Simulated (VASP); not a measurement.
# HgI3 (I4/mmm) in VASP: single point with PBEsol

Aim: the single point of HgI3 with PBEsol.

Program: VASP 6.6.1. These are calculated values, not measurements. Logs are shortened: lines on timing, memory, paths and dates and some standing lists are left out, and cuts for length are marked.

**1. The cell of the first run**

The structure is tetragonal, space group I4/mmm (No. 139). Conventional cell: a = 4.656 Å, b = 4.656 Å, c = 16.953 Å, α = 90.00°, β = 90.00°, γ = 90.00°. Hg (site symmetry 4/mmm) has 4 I at 3.29 Å within 4.3 Å. Within 4.3 Å of I (site symmetry -4m2) lie 4 I at 3.29 Å. Within 4.3 Å of I (site symmetry 4/mmm) lie 4 Hg at 3.29 Å.

**2. Single point, PBEsol (strained)**

Input file INCAR:

```
SYSTEM = HgI3
PREC = Accurate
ENCUT = 520
EDIFF = 1E-6
ISMEAR = 0
SIGMA = 0.1
LREAL = .FALSE.
LASPH = .TRUE.
NELM = 100
ALGO = Normal
ISIF = 2
LWAVE = .FALSE.
LCHARG = .FALSE.
GGA = PS
NBANDS = 24
```

Input file KPOINTS:

```
Automatic mesh
0
G
  14 14 14
  0 0 0
```

Input file POSCAR:

```
HgI3
1.0
   -2.3282317143      2.3282317143      8.4764491630
    2.3282317143     -2.3282317143      8.4764491630
    2.3282317143      2.3282317143     -8.4764491630
Hg I
1 3
Direct
    0.0000000000      0.0000000000      0.0000000000
    0.7500000000      0.2500000000      0.5000000000
    0.2500000000      0.7500000000      0.5000000000
    0.5000000000      0.5000000000      0.0000000000
```

Potentials or basis: VASP PAW PBE potentials, release 64 (Hg, I).

Launch:

```sh
cat potpaw_PBE.64/Hg/POTCAR potpaw_PBE.64/I/POTCAR > POTCAR
mpirun -np 1 vasp_std > vasp.out
```

OUTCAR:

```text
SYSTEM = HgI3
   PREC = Accurate
   ENCUT = 520
   EDIFF = 1E-6
   ISMEAR = 0
   LREAL = .FALSE.
   LASPH = .TRUE.
   NELM = 100
   ISIF = 2
   GGA = PS

 ion  position               nearest neighbor table
   1  0.000  0.000  0.000-   4 3.29   4 3.29   4 3.29   4 3.29
   2  0.750  0.250  0.500-   3 3.29   3 3.29   3 3.29   3 3.29
   3  0.250  0.750  0.500-   2 3.29   2 3.29   2 3.29   2 3.29
   4  0.500  0.500  0.000-   1 3.29   1 3.29   1 3.29   1 3.29

  LATTYP: Found a body centered tetragonal cell.
 ALAT       =     4.6564634286
 C/A-ratio  =     3.6407240357

  Lattice vectors:

 A1 = (  -2.3282317143,   2.3282317143,   8.4764491630)
 A2 = (   2.3282317143,  -2.3282317143,   8.4764491630)
 A3 = (   2.3282317143,   2.3282317143,  -8.4764491630)

Analysis of symmetry for initial positions (statically):
=====================================================================
 Subroutine PRICEL returns:
 Original cell was already a primitive cell.

 Routine SETGRP: Setting up the symmetry group for a
 body centered tetragonal supercell.

 Subroutine GETGRP returns: Found 16 space group operations
 (whereof 16 operations were pure point group operations)
 out of a pool of 16 trial point group operations.

The static configuration has the point symmetry D_4h.

Analysis of symmetry for dynamics (positions and initial velocities):
=====================================================================
 Subroutine PRICEL returns:
 Original cell was already a primitive cell.

 Routine SETGRP: Setting up the symmetry group for a
 body centered tetragonal supercell.

 Subroutine GETGRP returns: Found 16 space group operations
 (whereof 16 operations were pure point group operations)
 out of a pool of 16 trial point group operations.

The dynamic configuration has the point symmetry D_4h.

 Subroutine INISYM returns: Found 16 space group operations
 (whereof 16 operations are pure point group operations),
 and found     1 'primitive' translations

----------------------------------------------------------------------------------------

                                     Primitive cell

  volume of cell :     183.7919

  direct lattice vectors                    reciprocal lattice vectors
    -2.328231714  2.328231714  8.476449163     0.000000000  0.214755257  0.058986964
     2.328231714 -2.328231714  8.476449163     0.214755257  0.000000000  0.058986964
     2.328231714  2.328231714 -8.476449163     0.214755257  0.214755257  0.000000000

  length of vectors
     9.093487573  9.093487573  9.093487573     0.222708963  0.222708963  0.303709797

  position of ions in fractional coordinates (direct lattice)
     0.000000000  0.000000000  0.000000000
     0.750000000  0.250000000  0.500000000
     0.250000000  0.750000000  0.500000000
     0.500000000  0.500000000  0.000000000

  ion indices of the primitive-cell ions
   primitive index   ion index
                 1           1
                 2           2
                 3           3
                 4           4

----------------------------------------------------------------------------------------

 KPOINTS: Automatic mesh

Automatic generation of k-mesh.
 Grid dimensions read from file:
 generate k-points for:   14   14   14

 Generating k-lattice:

  Cartesian coordinates                     Fractional coordinates (reciprocal lattice)
     0.000000000  0.015339661  0.004213355     0.071428571  0.000000000 -0.000000000
     0.015339661  0.000000000  0.004213355     0.000000000  0.071428571 -0.000000000
     0.015339661  0.015339661  0.000000000     0.000000000  0.000000000  0.071428571

  Length of vectors
     0.015907783  0.015907783  0.021693557

  Shift w.r.t. Gamma in fractional coordinates (k-lattice)
     0.000000000  0.000000000  0.000000000

 Subroutine IBZKPT returns following result:
 ===========================================

 Found    244 irreducible k-points:

 Following reciprocal coordinates:
            Coordinates               Weight
  0.000000  0.000000  0.000000      1.000000
  0.071429  0.000000  0.000000      8.000000
  0.142857 -0.000000  0.000000      8.000000
  0.214286  0.000000 -0.000000      8.000000
  0.285714  0.000000 -0.000000      8.000000
  0.357143  0.000000  0.000000      8.000000
[... 16 lines left out ...]
  0.214286  0.142857 -0.000000     16.000000
  0.285714  0.142857  0.000000     16.000000
 [... further k-points ...]
   k-points           NKPTS =    244   k-points in BZ     NKDIM =    244   number of bands    NBANDS=     24
   number of dos      NEDOS =    301   number of ions     NIONS =      4
   total plane-waves  NPLWV = 343000
   dimension x,y,z NGX =    70 NGY =   70 NGZ =   70
   dimension x,y,z NGXF=   140 NGYF=  140 NGZF=  140
   ions per type =               1   3
   NGX,Y,Z   is equivalent  to a cutoff of  12.80, 12.80, 12.80 a.u.
   NGXF,Y,Z  is equivalent  to a cutoff of  25.59, 25.59, 25.59 a.u.
 SYSTEM =  HgI3
   PREC   = accura    normal or accurate (medium, high low for compatibility)
   ISTART =      0    job   : 0-new  1-cont  2-samecut
   ICHARG =      2    charge: 1-file 2-atom 10-const
   ISPIN  =      1    spin polarized calculation?
   LNONCOLLINEAR =      F non collinear calculations
   LSORBIT =      F    spin-orbit coupling
   LASPH  =      T    aspherical Exc in radial PAW
   ENCUT  =  520.0 eV  38.22 Ry    6.18 a.u.  16.91 16.91 16.91*2*pi/ulx,y,z
   NELM   =    100;   NELMIN=  2; NELMDL= -5     # of ELM steps
   EDIFF  = 0.1E-05   stopping-criterion for ELM
   LREAL  =      F    real-space projection
   EDIFFG = 0.1E-04   stopping-criterion for IOM
   NSW    =      0    number of steps for IOM
   IBRION =     -1    ionic relax: 0-MD 1-quasi-New 2-CG
   NFREE  =      0    steps in history (QN), initial steepest desc. (CG)
   ISIF   =      2    stress and relaxation
   ISYM   =      2    0-nonsym 1-usesym 2-fastsym
   POTIM  = 0.5000    time-step for ionic-motion
   TEBEG  =    0.0;   TEEND  =   0.0 temperature during run
   PSTRESS=    0.0 pullay stress
   NELECT =      33.0000    total number of electrons
   NUPDOWN=      -1.0000    fix difference up-down
   EMIN   =  10.00;   EMAX   =-10.00  energy-range for DOS
   EFERMI =   0.00;   METHOD = LEGACY
   ISMEAR =     0;   SIGMA  =   0.10  broadening in eV -4-tet -1-fermi 0-gaus
   EFERMI_NEDOS =   21; number of points for ismear=-14 and -15
   IALGO  =     38    algorithm
   IMIX   =      4    mixing-type and parameters
     AMIX     =   0.40;   BMIX     =  1.00
     AMIX_MAG =   1.60;   BMIX_MAG =  1.00
  volume/ion in A,a.u.               =      45.95       310.07
  Fermi-wavevector in a.u.,A,eV,Ry     =   0.923572  1.745298 11.605565  0.852985
  Thomas-Fermi vector in A             =   2.049223
   LORBIT       =      0    0 simple, 1 ext, 2 COOP (PROOUT), +10 PAW based schemes
   GGA     = PS    functional components
   LHFCALC =     F    Hartree Fock is set to
   AEXX    =    0.0000 exact exchange contribution
   IVDW    =     0    specifies the selected vdW correction
   LEPSILON=     F    determine dielectric tensor
   LRPA    =     F    only Hartree local field effects (RPA)
 non-spin polarized calculation
 Gauss-broadening in eV      SIGMA  =   0.10
  energy-cutoff  :      520.00
  volume of cell :      183.79
 maximum number of plane-waves:      5004
 NGX is ok and might be reduce to    70
   NGX = 33   NGY = 33   NGZ = 33

 number of electron      33.0000002 magnetization

 Free energy of the ion-electron system (eV)
  ---------------------------------------------------
  ext. energy  EPLUGINS =         0.00000000
  ---------------------------------------------------
  free energy    TOTEN  =        -5.43699316 eV

  energy without entropy =       -5.42848287  energy(sigma->0) =       -5.43273801

 E-fermi :   1.2335     XC(G=0):  -7.7673

 val. band max:        1.2242573625   @ k =  -0.3571   0.4286   0.2857
 cond. band min:       1.3025753584   @ k =   0.5000   0.5000   0.2143
 fundamental gap:      0.0783179959
 Fermi energy:         1.2335171615

 k-point     1 :       0.0000    0.0000    0.0000
  band No.  band energies     occupation
      1     -12.1926      2.00000
      2     -10.9266      2.00000
      3      -9.8725      2.00000
      4      -4.4613      2.00000
      5      -4.4414      2.00000
      6      -4.3333      2.00000
[... 16 lines left out ...]
     23       8.1275      0.00000
     24       8.1275      0.00000

 k-point     2 :       0.0714    0.0000    0.0000
  band No.  band energies     occupation
      1     -12.1698      2.00000
      2     -10.9189      2.00000
      3      -9.9112      2.00000
      4      -4.4594      2.00000
      5      -4.4540      2.00000
      6      -4.3365      2.00000
[... 16 lines left out ...]
     23       8.0348      0.00000
     24       8.1074      0.00000

 k-point     3 :       0.1429   -0.0000    0.0000
  band No.  band energies     occupation
      1     -12.1019      2.00000
      2     -10.8969      2.00000
      3     -10.0231      2.00000
      4      -4.4886      2.00000
      5      -4.4575      2.00000
      6      -4.3456      2.00000
[... 16 lines left out ...]
     23       7.7193      0.00000
     24       8.1780      0.00000

 k-point     4 :       0.2143    0.0000   -0.0000
  band No.  band energies     occupation
      1     -11.9906      2.00000
      2     -10.8647      2.00000
      3     -10.1968      2.00000
      4      -4.5364      2.00000
      5      -4.4687      2.00000
      6      -4.3590      2.00000
[... 16 lines left out ...]
     23       7.2329      0.00000
     24       8.2930      0.00000

 k-point     5 :       0.2857    0.0000   -0.0000
  band No.  band energies     occupation
      1     -11.8384      2.00000
      2     -10.8281      2.00000
      3     -10.4166      2.00000
      4      -4.5870      2.00000
      5      -4.5063      2.00000
      6      -4.3722      2.00000
[... 16 lines left out ...]
     23       7.0820      0.00000
     24       8.3558      0.00000

 k-point     6 :       0.3571    0.0000    0.0000
  band No.  band energies     occupation
      1     -11.6493      2.00000
      2     -10.7949      2.00000
      3     -10.6643      2.00000
      4      -4.6304      2.00000
      5      -4.5583      2.00000
      6      -4.3843      2.00000
[... 16 lines left out ...]
     23       7.7033      0.00000
     24       8.4047      0.00000
[... 379 lines left out ...]
 k-point    21 :      -0.0714    0.0714    0.0000
  band No.  band energies     occupation
      1     -12.1473      2.00000
      2     -10.9113      2.00000
      3      -9.9478      2.00000
      4      -4.4684      2.00000
      5      -4.4570      2.00000
      6      -4.3379      2.00000
[... 16 lines left out ...]
     23       7.6228      0.00000
     24       8.3880      0.00000

 k-point    22 :       0.1429    0.1429    0.0000
  band No.  band energies     occupation
      1     -12.0152      2.00000
      2     -10.8716      2.00000
      3     -10.1445      2.00000
      4      -4.5436      2.00000
      5      -4.4433      2.00000
      6      -4.3486      2.00000
[... 16 lines left out ...]
     23       7.3242      0.00000
     24       8.1237      0.00000

 k-point    23 :       0.2143    0.1429   -0.0000
  band No.  band energies     occupation
      1     -11.9092      2.00000
      2     -10.8440      2.00000
      3     -10.2880      2.00000
      4      -4.5852      2.00000
      5      -4.4369      2.00000
      6      -4.3576      2.00000
[... 16 lines left out ...]
     23       7.3179      0.00000
     24       8.0073      0.00000

 k-point    24 :       0.2857    0.1429    0.0000
  band No.  band energies     occupation
      1     -11.7649      2.00000
      2     -10.8127      2.00000
      3     -10.4741      2.00000
      4      -4.6176      2.00000
      5      -4.4468      2.00000
      6      -4.3691      2.00000
[... 16 lines left out ...]
     23       7.3440      0.00000
     24       7.9881      0.00000

 [... further k-points ...]
[... 5 lines left out ...]
  --------------------------------------------------------------------------------------
  -------------------------------------------------------------------------------------
  Total       -4.6551712     -4.6551712     -0.5669437      0.0000000      0.0000000      0.0000000
  in kB      -40.5807326    -40.5807326     -4.9422438      0.0000000      0.0000000      0.0000000
  external PRESSURE =     -28.7012363 kB  Pullay stress =       0.0000000 kB

 VOLUME and BASIS-vectors are now :
 -----------------------------------------------------------------------------
  energy-cutoff  :      520.00
  volume of cell :      183.79
      direct lattice vectors                 reciprocal lattice vectors
    -2.328231714  2.328231714  8.476449163     0.000000000  0.214755257  0.058986964
     2.328231714 -2.328231714  8.476449163     0.214755257  0.000000000  0.058986964
     2.328231714  2.328231714 -8.476449163     0.214755257  0.214755257  0.000000000

 POSITION                                       TOTAL-FORCE (eV/Angst)
 -----------------------------------------------------------------------------------
      0.00000      0.00000      0.00000        -0.000000     -0.000000      0.000000
      0.00000      2.32823      4.23822         0.000000      0.000000      0.000000
      2.32823      0.00000      4.23822         0.000000     -0.000000     -0.000000
      0.00000      0.00000      8.47645        -0.000000     -0.000000      0.000000
 -----------------------------------------------------------------------------------
    total drift:                               -0.000000     -0.000000     -0.000000

  FREE ENERGIE OF THE ION-ELECTRON SYSTEM (eV)
  ---------------------------------------------------
  free  energy   TOTEN  =        -5.4369931567 eV

  energy  without entropy=       -5.4284828716  energy(sigma->0) =       -5.43273801
```

Run time: 27 min. Hardware: 1 thread of Intel Xeon 6975P-C (Granite Rapids), shared host; peak memory 1.4 GiB.

Results:

```yaml
Free_energy: -5.4370 eV
Pressure: -2.9 GPa
```

Caveat: the cell differs from its parent crystal (strained); the PAW data sets were made with another functional, which shifts forces and pressure a little; spin-orbit coupling is left out, which moves the levels of the heavy elements; an odd number of electrons without spin polarisation forces a metal; a magnetic or distorted state may lie lower.
